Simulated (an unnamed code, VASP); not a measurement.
## Cross-check of Ti16O33 (start site: O_i (4-fold void)) between VASP and the unnamed code

One calculation is typed for both programs; each brings its own data sets. How far apart do they land? The cell is taken from a series of runs on this material, whose earlier steps may have relaxed, scaled, displaced or heated it; both programs get it as it stands.

Calculated with the unnamed code; plane waves, with VASP 6.6.1 beside it; PBEsol.

## Step 1: The structure

The cell holds 49 atoms: 16 Ti and 33 O. Its edges and angles: a = 7.538 Å, b = 7.538 Å, c = 9.558 Å, α = 90.0°, β = 90.0°, γ = 90.0°. It derives from TiO2 (TiO2 (I4_1/amd)). Nearest the centre at fractional (0.050, 0.000, 0.410): O49 at 1.28 Å, O19 at 2.01 Å, O25 at 2.02 Å, O22 at 2.15 Å, Ti7 at 2.48 Å, Ti3 at 2.51 Å, Ti2 at 2.57 Å, O24 at 2.60 Å. The cell carries charge +1.

As a file:

```cif
data_structure
_symmetry_space_group_name_H-M 'P 1'
_symmetry_Int_Tables_number 1
_cell_length_a 7.5376
_cell_length_b 7.5376
_cell_length_c 9.5583
_cell_angle_alpha 90.000
_cell_angle_beta 90.000
_cell_angle_gamma 90.000
_cell_volume 543.06
loop_
_atom_site_label
_atom_site_type_symbol
_atom_site_fract_x
_atom_site_fract_y
_atom_site_fract_z
_atom_site_occupancy
Ti1 Ti 0.00127 0.99053 0.99657 1
Ti2 Ti 0.25599 0.24366 0.50575 1
Ti3 Ti 0.99815 0.24497 0.23622 1
Ti4 Ti 0.25309 0.99081 0.75062 1
Ti5 Ti 0.00105 0.49996 0.99646 1
Ti6 Ti 0.25458 0.74360 0.50105 1
Ti7 Ti 0.00222 0.74475 0.25006 1
Ti8 Ti 0.25315 0.49588 0.75043 1
Ti9 Ti 0.50027 0.99347 0.99990 1
Ti10 Ti 0.73531 0.24396 0.50101 1
Ti11 Ti 0.49983 0.24474 0.24531 1
Ti12 Ti 0.75183 0.99312 0.75188 1
Ti13 Ti 0.49996 0.49634 0.99991 1
Ti14 Ti 0.75023 0.74339 0.49963 1
Ti15 Ti 0.50176 0.74427 0.25011 1
Ti16 Ti 0.75139 0.49483 0.75183 1
O17 O 0.00197 0.33535 0.46425 1
O18 O 0.25157 0.99646 0.95823 1
O19 O 0.00123 0.99240 0.20287 1
O20 O 0.23804 0.24350 0.70560 1
O21 O 0.99913 0.24485 0.04114 1
O22 O 0.27599 0.99004 0.54670 1
O23 O 0.00107 0.99181 0.79097 1
O24 O 0.24449 0.24559 0.29584 1
O25 O 0.00158 0.74428 0.45995 1
O26 O 0.25146 0.49415 0.95816 1
O27 O 0.00146 0.49680 0.20303 1
O28 O 0.24580 0.74368 0.71124 1
O29 O 0.00138 0.74486 0.03945 1
O30 O 0.27648 0.49760 0.54687 1
O31 O 0.00099 0.49422 0.79097 1
O32 O 0.25094 0.74398 0.29397 1
O33 O 0.49761 0.24362 0.45824 1
O34 O 0.75060 0.99567 0.95737 1
O35 O 0.49895 0.99519 0.20892 1
O36 O 0.76112 0.24408 0.70363 1
O37 O 0.50138 0.24466 0.04409 1
O38 O 0.73019 0.99225 0.54397 1
O39 O 0.50142 0.99809 0.79352 1
O40 O 0.75175 0.24540 0.29523 1
O41 O 0.50262 0.74507 0.45516 1
O42 O 0.75050 0.49506 0.95729 1
O43 O 0.49925 0.49424 0.20843 1
O44 O 0.75572 0.74384 0.70834 1
O45 O 0.50120 0.74493 0.04225 1
O46 O 0.72883 0.49621 0.54342 1
O47 O 0.50130 0.48860 0.79372 1
O48 O 0.75257 0.74385 0.29220 1
O49 O 0.00224 0.15031 0.45942 1
```

## Step 2: unnamed code: single point, PBEsol, pair 1

The unnamed code runs on its default PAW (the set named soft_2) files.

With cell and atoms fixed, the geometry can't cause a difference; cores, projectors, grids and the points listed under the comparison can.

input.yaml

```yaml
crystal:
  checkpoint: "../qp1_M1.relax.run"
  host: checkpoint
total_charge: 1
basis:
  ecutwfc: 420
  xc_grid: 2
hamiltonian:
  xc: pbesol
kpoints:
  mp_grid: { grid: [1, 1, 1], shift: [0.25, 0.25, 0.25] }
magnetization:
  spin_polarized: true
  initial_magnetization: 1
  spin_locking: { lock_magnetization: hard }
scf:
  occupations: { method: fixed }
  max_iter: 100
output:
  forces: true
  eigenvalues: true
  charged_corrections:
    epsilon: [6.85, 6.85, 6.28]
    static_epsilon: [61.3, 61.3, 29.32]
    defect_position: [0.050093, 0.0, 0.409533]
  eigenstates: { localisation: true }
  populations: true
  efg: {}
checkpoint:
  read: "../qp1_M1.relax.run"
  write: "../qp1_M1.point.run"
  compress: false
  write_wavefunctions: false
  write_every: 100000
```

On the command line:

```sh
$ dft run input.yaml --threads 4 --pin off --max-ram 6594MiB --backend cpu --events-out ev --progress --plain --runs-dir out
```

Numbers of over 12 decimals in the logs are rounded to 6 here.

The log of the run:

```text
crystal.checkpoint: the structure is that of <dir>, a `relax` run, at its step 27: its result, under pbesol at a charge of 1 e; 49 atoms read, 0 with a starting moment; crystal.structure_sha256 for this input is
Engine: dft, aarch64-unknown-linux-gnu
Pseudopotentials: kind: paw
Pseudopotential: Ti, paw, valence charge 12, recommended cutoff 420 eV (normal), Ti.paw
Pseudopotential: O, paw, valence charge 6, recommended cutoff 420 eV (normal), O.paw
Functional definition: PBEsol
  exchange = pbesol_x
  correlation = pbesol_c
Crystal: 49 atoms, lattice volume = 543.057 Å³
Basis set: ecut = 420 eV, 10615 PW (Γ), exchange–correlation on 108×108×128 points (8 copies of the dense FFT grid, shifted against one another)
Bands: 244, of which v1, the nominal top of the filled ones, is band 195 counted from 1 (194 counted from 0)
Symmetry: 1 space group operations
Space group: P1 (ITA 1), of the structure as read, at distance tolerance 8.2e-5 Å
Magnetic group: BNS 1.1 (UNI 1), of the structure as read, at distance tolerance 8.2e-5 Å
k-points: 1
Non-local potential: Ti, projectors of the file, l = 0: 3, l = 1: 2, l = 2: 3, l = 3: 1
Non-local potential: O, projectors of the file, l = 0: 2, l = 1: 2, l = 2: 1
PAW form: soft (Blöchl's): semilocal exchange-correlation on the pseudo side does not see the compensation charge
PAW frozen core: Ti, regenerated for the run's functional, and the local potential with it (the file was generated under x = pbe(κ = 0.804, μ = 0.219515), c = pbe(β = 0.066725))
PAW frozen core: O, regenerated for the run's functional, and the local potential with it (the file was generated under x = pbe(κ = 0.804, μ = 0.219515), c = pbe(β = 0.066725))
PAW one-centre angular grid: Ti, 590 points (default); XC on 64 Gauss nodes
PAW one-centre angular grid: O, 110 points (default); XC on 64 Gauss nodes
Initial density: read from a saved state, or passed on in memory by an earlier SCF of this step, an earlier step, the calling program or the single point that the run made first
Stability of the state it starts from, as read at its close in the collinear treatment: not read negative (Ritz values of 1 − χ₀K, real part plus size of imaginary part, from 0.88 to 1.1, by its mixing steps under no symmetry); read among states of the locked total moment alone; its run was given moments
Starting moments: Σ|m| = 1 μB on 49 of 49 sites; this step starts from the density that it was given
Initial wavefunctions: those read from a saved state, or passed on in memory by an earlier step or the calling program
Functional: x = pbesol(κ = 0.804, μ = 0.123457), c = pbesol(β = 0.046)
SCF iter   1: F=—  HF=-58162.420970 eV  |F-HF|=—  |Δ(HF+E_count)|=         —  Δρ=1.26e-6 (↑7.96e-7 ↓1.26e-6)  dr2=2.33e-8  dr2_m=7.03e-10  M=1.000 μB ∫|m|=1.196 μB  β_m=0.30  ethr=1.86e-11  ⟨swp⟩=3.5  Hψ=1197  notcnv=0
preconditioner: auto → Resta (q_TF=auto, 2.581 Å⁻¹)  ε∞=7.9  [insulator: Δε(μ)=0.151 eV  Ē_g=9.821 eV  n_scr=138 (ndim 8)  ℏωp=25.7 eV  f_vac=0.092  ε∞_Penn≈7.9]
spin=Collinear: Resta preconditioning applied to the charge; magnetization (m = ρ↑ − ρ↓) channel mixes plain (no charge-response kernel on spin).
SCF iter   2: F=-58162.420970 eV  HF=-58162.420970 eV  |F-HF|=1.31e-9  |Δ(HF+E_count)|=   1.48e-9  Δρ=4.56e-7 (↑3.30e-7 ↓4.56e-7)  dr2=3.49e-9  dr2_m=2.62e-10  M=1.000 μB ∫|m|=1.196 μB  ethr=5.99e-12  ⟨swp⟩=3.0  Hψ=1069  notcnv=0
SCF 1 converged in 2 iterations: F = -58162.420970 eV  dr2 = 3.49e-9
  greatest PAW one-centre occupation: 0.999 electrons in one spin orbital (limit 2), on the Ti atom at site 0 (counted from 0), in its partial waves of l = 0
SCF converged after 2 iterations
Stability checked in part: among states of this total moment the steps that led to this state did not find it unstable. No probe was made; neither looks for a lower state of another moment (fixed_total_moment; see scf.lower_state_search)
Magnetization: 1.0000 μB (195.0000 up, 194.0000 down)
Absolute magnetization: 1.1990 μB (∫|ρ↑−ρ↓|, with the PAW one-centre terms)
Spin contamination: 0.0038 ħ² per cell (⟨S²⟩ above its minimum at these occupations)
[...]
electrostatic potential = -623.068229 V   contact ρ = 2144.089608 e/Å³   contact ρ_s (e/Å³): all electrons +0.033780, valence +0.122176
  atom  42  O  V_zz =    +1.432314   η = 0.3618   by run symmetry: allowed
            electrostatic potential = -623.086450 V   contact ρ = 2143.843978 e/Å³   contact ρ_s (e/Å³): all electrons -0.000790, valence +0.001005
  atom  43  O  V_zz =    +1.304686   η = 0.2906   by run symmetry: allowed
            electrostatic potential = -623.057737 V   contact ρ = 2143.902469 e/Å³   contact ρ_s (e/Å³): all electrons +0.005888, valence +0.020917
  atom  44  O  V_zz =    +1.677767   η = 0.4110   by run symmetry: allowed
            electrostatic potential = -623.057614 V   contact ρ = 2143.874975 e/Å³   contact ρ_s (e/Å³): all electrons +0.009458, valence +0.044894
  atom  45  O  V_zz =    +1.645584   η = 0.3351   by run symmetry: allowed
            electrostatic potential = -623.038976 V   contact ρ = 2143.804073 e/Å³   contact ρ_s (e/Å³): all electrons +0.000546, valence +0.004948
  atom  46  O  V_zz =    -1.688383   η = 0.7398   by run symmetry: allowed
            electrostatic potential = -622.958312 V   contact ρ = 2144.220798 e/Å³   contact ρ_s (e/Å³): all electrons +0.037666, valence +0.187349
  atom  47  O  V_zz =    +1.355043   η = 0.5210   by run symmetry: allowed
            electrostatic potential = -623.080832 V   contact ρ = 2143.811479 e/Å³   contact ρ_s (e/Å³): all electrons +0.002739, valence +0.009850
  atom  48  O  V_zz =    +1.634478   η = 0.2460   by run symmetry: allowed
            electrostatic potential = -623.108584 V   contact ρ = 2143.841170 e/Å³   contact ρ_s (e/Å³): all electrons -0.000688, valence +0.003281
  atom  49  O  V_zz =   +22.299373   η = 0.3502   by run symmetry: allowed
            electrostatic potential = -620.302376 V   contact ρ = 2149.794852 e/Å³   contact ρ_s (e/Å³): all electrons +0.132521, valence +0.524948
--- Charged-cell corrections in eV (Makov–Payne, q = +1.000 e, ε = [6.850, 6.850, 6.280] of the electrons, [61.300, 61.300, 29.320] with the ions) ---
  F (periodic)     = -58162.420970  (uncorrected; the corrections below are reported, never added to it)
  E_corr1          = +0.365744  (monopole, q²α_M/2ε̄L, of the cell on which ε is isotropic)
  F Makov-Payne    = n/a  (the rows are of the electrons' constant alone; dft place-levels tells what screens the charge)
  no potential alignment in this run, which stands beside a crystal: run the host's input off dft write-host-input, and read the two finished runs by dft place-levels (neither reads a slab, a wire or a sheet, whose cell leaves a vacuum)
--- Band table (eV) ---
  k-point 0 ↑: bands = [... 191 lower, 7.0968, 7.1863, 7.2432, 7.2866, 10.1924, 10.2774, 10.3777, 10.4268, ... 45 higher]
  k-point 0 ↓: bands = [... 191 lower, 7.2164, 7.2836, 7.3591, 7.5104, 10.1923, 10.2781, 10.3764, 10.4267, ... 45 higher]
--- Löwdin populations: 49 sites ---
  site symbol       q [e]    m [muB]
     0     Ti     10.6596    -0.0007
     1     Ti     10.6887    -0.0208
     2     Ti     10.6884    -0.0082
     3     Ti     10.6602    -0.0020
     4      O      6.2098     0.2288
     5      O      6.6108     0.0033
     6      O      6.6063     0.0177
     7      O      6.6069     0.0046
     8      O      6.5789    -0.0003
     9      O      6.5996     0.0208
    10      O      6.6065     0.0054
    11      O      6.6059     0.1241
    12     Ti     10.6595    -0.0013
    13     Ti     10.6559    -0.0067
    14     Ti     10.6456    -0.0001
    15     Ti     10.6595    -0.0013
    16      O      6.6362     0.0113
    17      O      6.6113     0.0022
    18      O      6.6050     0.0177
    19      O      6.6024     0.0010
    20      O      6.5940     0.0031
    21      O      6.6022     0.0108
    22      O      6.6059     0.0104
    23      O      6.6107     0.0047
[...]
41      O      6.6095     0.0012
    42      O      6.6089     0.0101
    43      O      6.6060     0.0242
    44      O      6.6081     0.0030
    45      O      6.5867     0.1000
    46      O      6.6087     0.0046
    47      O      6.6131     0.0028
    48      O      6.2049     0.2385
  spilling = 0.003417 (of n_electrons = 389.000000)
```

It took 17 s on 4 threads of Arm Neoverse V2, shared host.

## Step 3: VASP: single point, PBEsol, pair 1

The same cell, functional and mesh now go to VASP, with its own data sets.

Lines of VASP's logs that name or quote its potential files are left out.

INCAR

```
SYSTEM = Ti16O33
PREC = Accurate
ENCUT = 520
EDIFF = 1E-06
NELM = 200
ISMEAR = 0
SIGMA = 0.01
LREAL = Auto
ALGO = Normal
GGA = PS
NELECT = 389
NBANDS = 232
ISPIN = 2
MAGMOM = -0 -0.01 -0 -0 -0 -0 0 -0 -0 -0.01 -0 -0 -0 -0.01 0 -0 0.16 0 0.02 0 -0 0.02 0 0.1 0.01 0 0.02 0 0 0.01 0.01 0 0.03 0 0.02 -0 0 0.1 0.01 0 0.05 0 0.01 0.02 0 0.08 0 0 0.16
LASPH = .TRUE.
LMAXMIX = 4
LORBIT = 11
LWAVE = .FALSE.
LCHARG = .FALSE.
ISIF = 2
ISYM = 0
NUPDOWN = 1
GGA_COMPAT = .FALSE.
NCORE = 2
```

POSCAR

```
Ti16O33
1.0
    7.5375837403      0.0000000000      0.0000000000
    0.0000000000      7.5375837403      0.0000000000
    0.0000000000      0.0000000000      9.5583092196
Ti O
16 33
Direct
    0.0012657544      0.9905326690      0.9965698321
    0.2559887618      0.2436599350      0.5057454859
    0.9981464189      0.2449697861      0.2362153166
    0.2530903122      0.9908094855      0.7506198651
    0.0010533240      0.4999614398      0.9964593656
    0.2545776048      0.7436040494      0.5010490744
    0.0022179514      0.7447508160      0.2500617420
    0.2531463005      0.4958794594      0.7504266256
    0.5002654316      0.9934714096      0.9999014276
    0.7353084352      0.2439640968      0.5010082252
    0.4998336016      0.2447390198      0.2453124077
    0.7518283567      0.9931234498      0.7518773241
    0.4999620530      0.4963403334      0.9999131309
    0.7502323972      0.7433859473      0.4996268233
    0.5017553507      0.7442682959      0.2501127869
    0.7513867589      0.4948293477      0.7518328563
    0.0019683628      0.3353503892      0.4642520514
    0.2515747402      0.9964593544      0.9582318822
    0.0012268313      0.9923999027      0.2028688348
    0.2380351833      0.2435020717      0.7055955508
    0.9991279984      0.2448478404      0.0411354646
    0.2759882058      0.9900372343      0.5467041181
    0.0010716346      0.9918148845      0.7909674141
    0.2444915887      0.2455947531      0.2958376320
    0.0015802813      0.7442827997      0.4599519997
    0.2514596939      0.4941463435      0.9581643406
    0.0014643102      0.4968032667      0.2030302926
    0.2458010237      0.7436838195      0.7112411832
    0.0013807922      0.7448552057      0.0394494556
    0.2764849358      0.4975994046      0.5468650919
    0.0009924640      0.4942243942      0.7909696868
    0.2509410726      0.7439800801      0.2939739076
    0.4976070801      0.2436186746      0.4582440946
    0.7506001790      0.9956697166      0.9573701325
    0.4989526841      0.9951881498      0.2089246166
    0.7611200019      0.2440823554      0.7036332602
    0.5013814508      0.2446647426      0.0440944330
    0.7301938203      0.9922458406      0.5439715591
    0.5014175056      0.9980925673      0.7935150738
    0.7517452615      0.2454033668      0.2952283398
    0.5026153078      0.7450682328      0.4551580933
    0.7504957381      0.4950559037      0.9572904813
    0.4992547737      0.4942357800      0.2084303428
    0.7557154086      0.7438373663      0.7083379202
    0.5012009717      0.7449303274      0.0422477511
    0.7288286482      0.4962110305      0.5434195666
    0.5012974274      0.4886044486      0.7937210518
    0.7525660093      0.7438524361      0.2921994750
    0.0022373473      0.1503102265      0.4594206444
```

KPOINTS

```
Points of the shifted mesh
1
Reciprocal
 0.2500000000  0.2500000000  0.2500000000 1
```

PAW data sets: Ti_sv and O (PBE family, release 64).

On the command line:

```sh
$ mpirun -np 8 vasp_std
```

The log of the run:

```text
[banner, memory and clock lines left out]
running    8 mpi-ranks, on    1 nodes
[...]
|                                                                             |
|               ----> ADVICE to this user running VASP <----                  |
|                                                                             |
|     You enforced a specific xc type in the INCAR file but a different       |
|     [... a line on the potential file left out ...]
|     I HOPE YOU KNOW WHAT YOU ARE DOING!                                     |
|                                                                             |

 LDA part: xc-table for (Slater+PW92), standard interpolation
 POSCAR, INCAR and KPOINTS ok, starting setup
[...]
entering main loop
       N       E                     dE             d eps       ncg     rms          rms(c)
DAV:   1     0.663795954881E+04    0.66380E+04   -0.18737E+05   928   0.197E+03
DAV:   2     0.100438102671E+04   -0.56336E+04   -0.53902E+04   928   0.629E+02
DAV:   3    -0.440570377982E+03   -0.14450E+04   -0.13986E+04  1136   0.275E+02
DAV:   4    -0.573663067110E+03   -0.13309E+03   -0.13256E+03  1256   0.925E+01
DAV:   5    -0.584745778462E+03   -0.11083E+02   -0.11077E+02  1496   0.211E+01BRMIX: very serious problems
 the old and the new charge density differ
 old charge density:   390.00000 new  389.00000
    0.941E+01
DAV:   6    -0.460247097655E+03    0.12450E+03   -0.85196E+02  1312   0.102E+02    0.377E+01
DAV:   7    -0.457888863181E+03    0.23582E+01   -0.12768E+02  1320   0.314E+01    0.231E+01
DAV:   8    -0.457251220565E+03    0.63764E+00   -0.21134E+01  1312   0.164E+01    0.830E+00
DAV:   9    -0.457273452074E+03   -0.22232E-01   -0.81626E+00  1360   0.864E+00    0.650E+00
[...]
DAV:  18    -0.457187658794E+03   -0.25437E-05   -0.51681E-05  1328   0.270E-02    0.909E-03
DAV:  19    -0.457187661023E+03   -0.22296E-05   -0.10587E-05  1176   0.125E-02    0.546E-03
DAV:  20    -0.457187661898E+03   -0.87445E-06   -0.16011E-06   688   0.627E-03
   1 F= -.45718766E+03 E0= -.45718766E+03  d E =-.639114E-18  mag=     1.0000
```

OUTCAR, selected parts (step 3):

```text
 POSITION                                       TOTAL-FORCE (eV/Angst)
 -----------------------------------------------------------------------------------
      0.00954      7.46622      9.52552         0.002470      0.017068     -0.000288
      1.92954      1.83661      4.83407         0.020833     -0.002698     -0.031628
      7.52361      1.84648      2.25782        -0.000832     -0.011231      0.034422
      1.90769      7.46831      7.17466        -0.009977      0.017791      0.008541
      0.00794      3.76850      9.52447        -0.007610     -0.015839     -0.002147
      1.91890      5.60498      4.78918        -0.018166      0.008231     -0.006077
      0.01672      5.61362      2.39017        -0.003449     -0.002977      0.003324
      1.90811      3.73773      7.17281        -0.005296     -0.016412      0.004597
      3.77079      7.48837      9.55737         0.000734     -0.006033      0.002109
      5.54245      1.83890      4.78879         0.016432      0.008672     -0.006428
      3.76754      1.84474      2.34477        -0.005374      0.008273      0.026535
      5.66697      7.48575      7.18668        -0.008821      0.007293     -0.002523
      3.76851      3.74121      9.55748         0.006989     -0.011753      0.004585
      5.65494      5.60333      4.77559         0.012650     -0.011185      0.001442
[...]
-----------------------------------------------------------------------------------
    total drift:                                0.007599     -0.052673     -0.015115

  FREE ENERGIE OF THE ION-ELECTRON SYSTEM (eV)
  ---------------------------------------------------
  free  energy   TOTEN  =      -457.1876618976 eV

  energy  without entropy=     -457.1876618976  energy(sigma->0) =     -457.18766190

 magnetization (x)
# of ion       s       p       d       tot
------------------------------------------
    1       -0.000   0.001  -0.000   0.000
    2       -0.001  -0.001  -0.015  -0.017
    3       -0.001  -0.001  -0.006  -0.007
    4        0.000  -0.000  -0.001  -0.001
    5        0.000   0.000  -0.001  -0.000
    6       -0.000  -0.000  -0.005  -0.005
    7        0.000   0.000  -0.000   0.000
    8        0.000  -0.000  -0.001  -0.001
    9       -0.000   0.000  -0.001  -0.001
   10       -0.001  -0.002  -0.016  -0.018
   11       -0.000  -0.000  -0.007  -0.008
   12       -0.000  -0.000  -0.004  -0.004
   13        0.000   0.000  -0.000   0.000
[...]
--------------------------------------------------
tot          0.010   0.896  -0.070   0.836

[... 3 further parts left out ...]
[key lines of the parts left out:]
E-fermi :   3.4663
```

The cell is charged against a uniform background.

The run ends at a pressure of -0.64 GPa, with forces up to 0.43 eV/Å.

(Part 1 of 3 ends here.)

[Lines on the potential files, build, host, timing and source positions are cut from VASP's logs without a mark.]

[Logs are printed without paths, hosts, clocks, repeated set-up lines and the standing remarks that a program may print on its own settings, such as how far it seeks lower states.]

[Hosts, paths, dates, database ids (printed as entryN), source tags and the programs' standing remarks are cut or masked in the printed files.]

[VASP runs that did not converge can be left out without a line of their own.]
